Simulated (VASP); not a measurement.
**ScPt: equation of state with PBE**

Crystal: ScPt.

```xyz
2
Lattice="3.2700 0.0000 0.0000 0.0000 3.2700 0.0000 0.0000 0.0000 3.2700" Properties=species:S:1:pos:R:3 pbc="T T T"
Pt    0.0000    0.0000    0.0000
Sc    1.6350    1.6350    1.6350
```

```
Program                : VASP 6.6.1
Task                   : equation of state
Functional             : PBE
Potentials or basis    : VASP PAW PBE potentials, release 64 (Pt, Sc_sv)
Cutoff                 : 520 eV
k mesh                 : 8 × 8 × 8
Occupations            : fermi-dirac, width 0.05 eV
Spin                   : no spin polarisation
Further INCAR settings : ALGO = Normal; EDIFF = 1e-07; NBANDS = 18
```

```yaml
Equilibrium_volume: 18.04 Å³/atom
Bulk_modulus: 137 GPa
Pressure_derivative_of_the_bulk_modulus: 4.1
```

Energy against volume, from the lowest point:
| volume (Å³/atom) | energy (meV/atom) |
| --- | --- |
| 16.434 | 71.08 |
| 16.784 | 41.77 |
| 17.133 | 20.74 |
| 17.483 | 7.25 |
| 17.833 | 0.54 |
| 18.182 | 0.00 |
| 18.532 | 5.00 |

All runs of the series together: 2.2 min on 1 thread of Intel(R) Xeon(R) Platinum 8559C (Emerald Rapids), on a shared host.

The run has no spin-orbit coupling, so splittings on Pt are missing. PBE usually gives volumes a little too large and moduli too small.
